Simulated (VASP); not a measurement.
A run of VASP 6.6.1 is set up as follows.

INCAR

```
PREC = Accurate
ENCUT = 520
EDIFF = 1E-6
ISMEAR = 0
SIGMA = 0.05
LREAL = F
LASPH = T
NELM = 100
ALGO = Fast
ISIF = 2
LWAVE = F
LCHARG = F
LDIPOL = T
IDIPOL = 3
DIPOL = 0.5 0.5 0.500
GGA = PE
IVDW = 11
IBRION = 2
NSW = 60
EDIFFG = -0.01
```

The input KPOINTS:

```
Automatic mesh
0
Gamma
  10 10 1
```

POSCAR

```
Cu2RhO2
1.0
    3.0750008155      0.0000000000      0.0000000000
   -1.5375004078      2.6630288230      0.0000000000
    0.0000000000      0.0000000000     20.7216700000
Cu O Rh
2 2 1
Selective dynamics
Direct
    0.6666666667      0.3333333333      0.3619399402  F F F
    0.3333333333      0.6666666667      0.6380600598  T T T
    0.6666666667      0.3333333333      0.4538879400  F F F
    0.3333333333      0.6666666667      0.5461120600  T T T
    0.0000000000      0.0000000000      0.5000000000  T T T
```

Potentials or basis: VASP PAW PBE potentials, release 64 (Cu, O, Rh_pv).

Launch:

```console
$ cat potpaw_PBE.64/Cu/POTCAR potpaw_PBE.64/O/POTCAR potpaw_PBE.64/Rh_pv/POTCAR > POTCAR
$ mpirun -np 1 vasp_std > vasp.out
```

Task: What does it give for the energy gained by relaxing?

Result: 14.4 meV/atom.

Task: What does it give for the band gap on the k mesh?

Result: None (metal or under the smearing width).

The path:
```csv
step,energy change (eV),largest force (eV/Å),pressure (GPa)
1,0.0000,0.7007,0.06
2,-0.0194,0.7143,-0.25
3,-0.0237,0.7197,-0.47
4,-0.0362,0.5731,-0.68
5,-0.0604,0.3820,-1.29
6,-0.0513,0.7743,-2.49
7,-0.0656,0.3291,-1.78
8,-0.0708,0.1349,-1.96
9,-0.0719,0.0951,-2.10
10,-0.0719,0.0929,-2.15
11,-0.0719,0.0920,-2.15
12,-0.0719,0.0915,-2.13
13,-0.0719,0.0866,-2.16
```

Caveat: an odd number of electrons without spin polarisation forces a metal; a magnetic or distorted state may lie lower; the run has no spin polarisation; semilocal functionals often make such compounds metallic where correlation or magnetic order opens a gap, which also shifts bond lengths.

The PBE+D3 relaxation behind this (5 atoms in its input) took 5.7 min (wall time) on one MPI rank of Intel Xeon 6975P-C (Granite Rapids). The host was shared, so the time is rough.
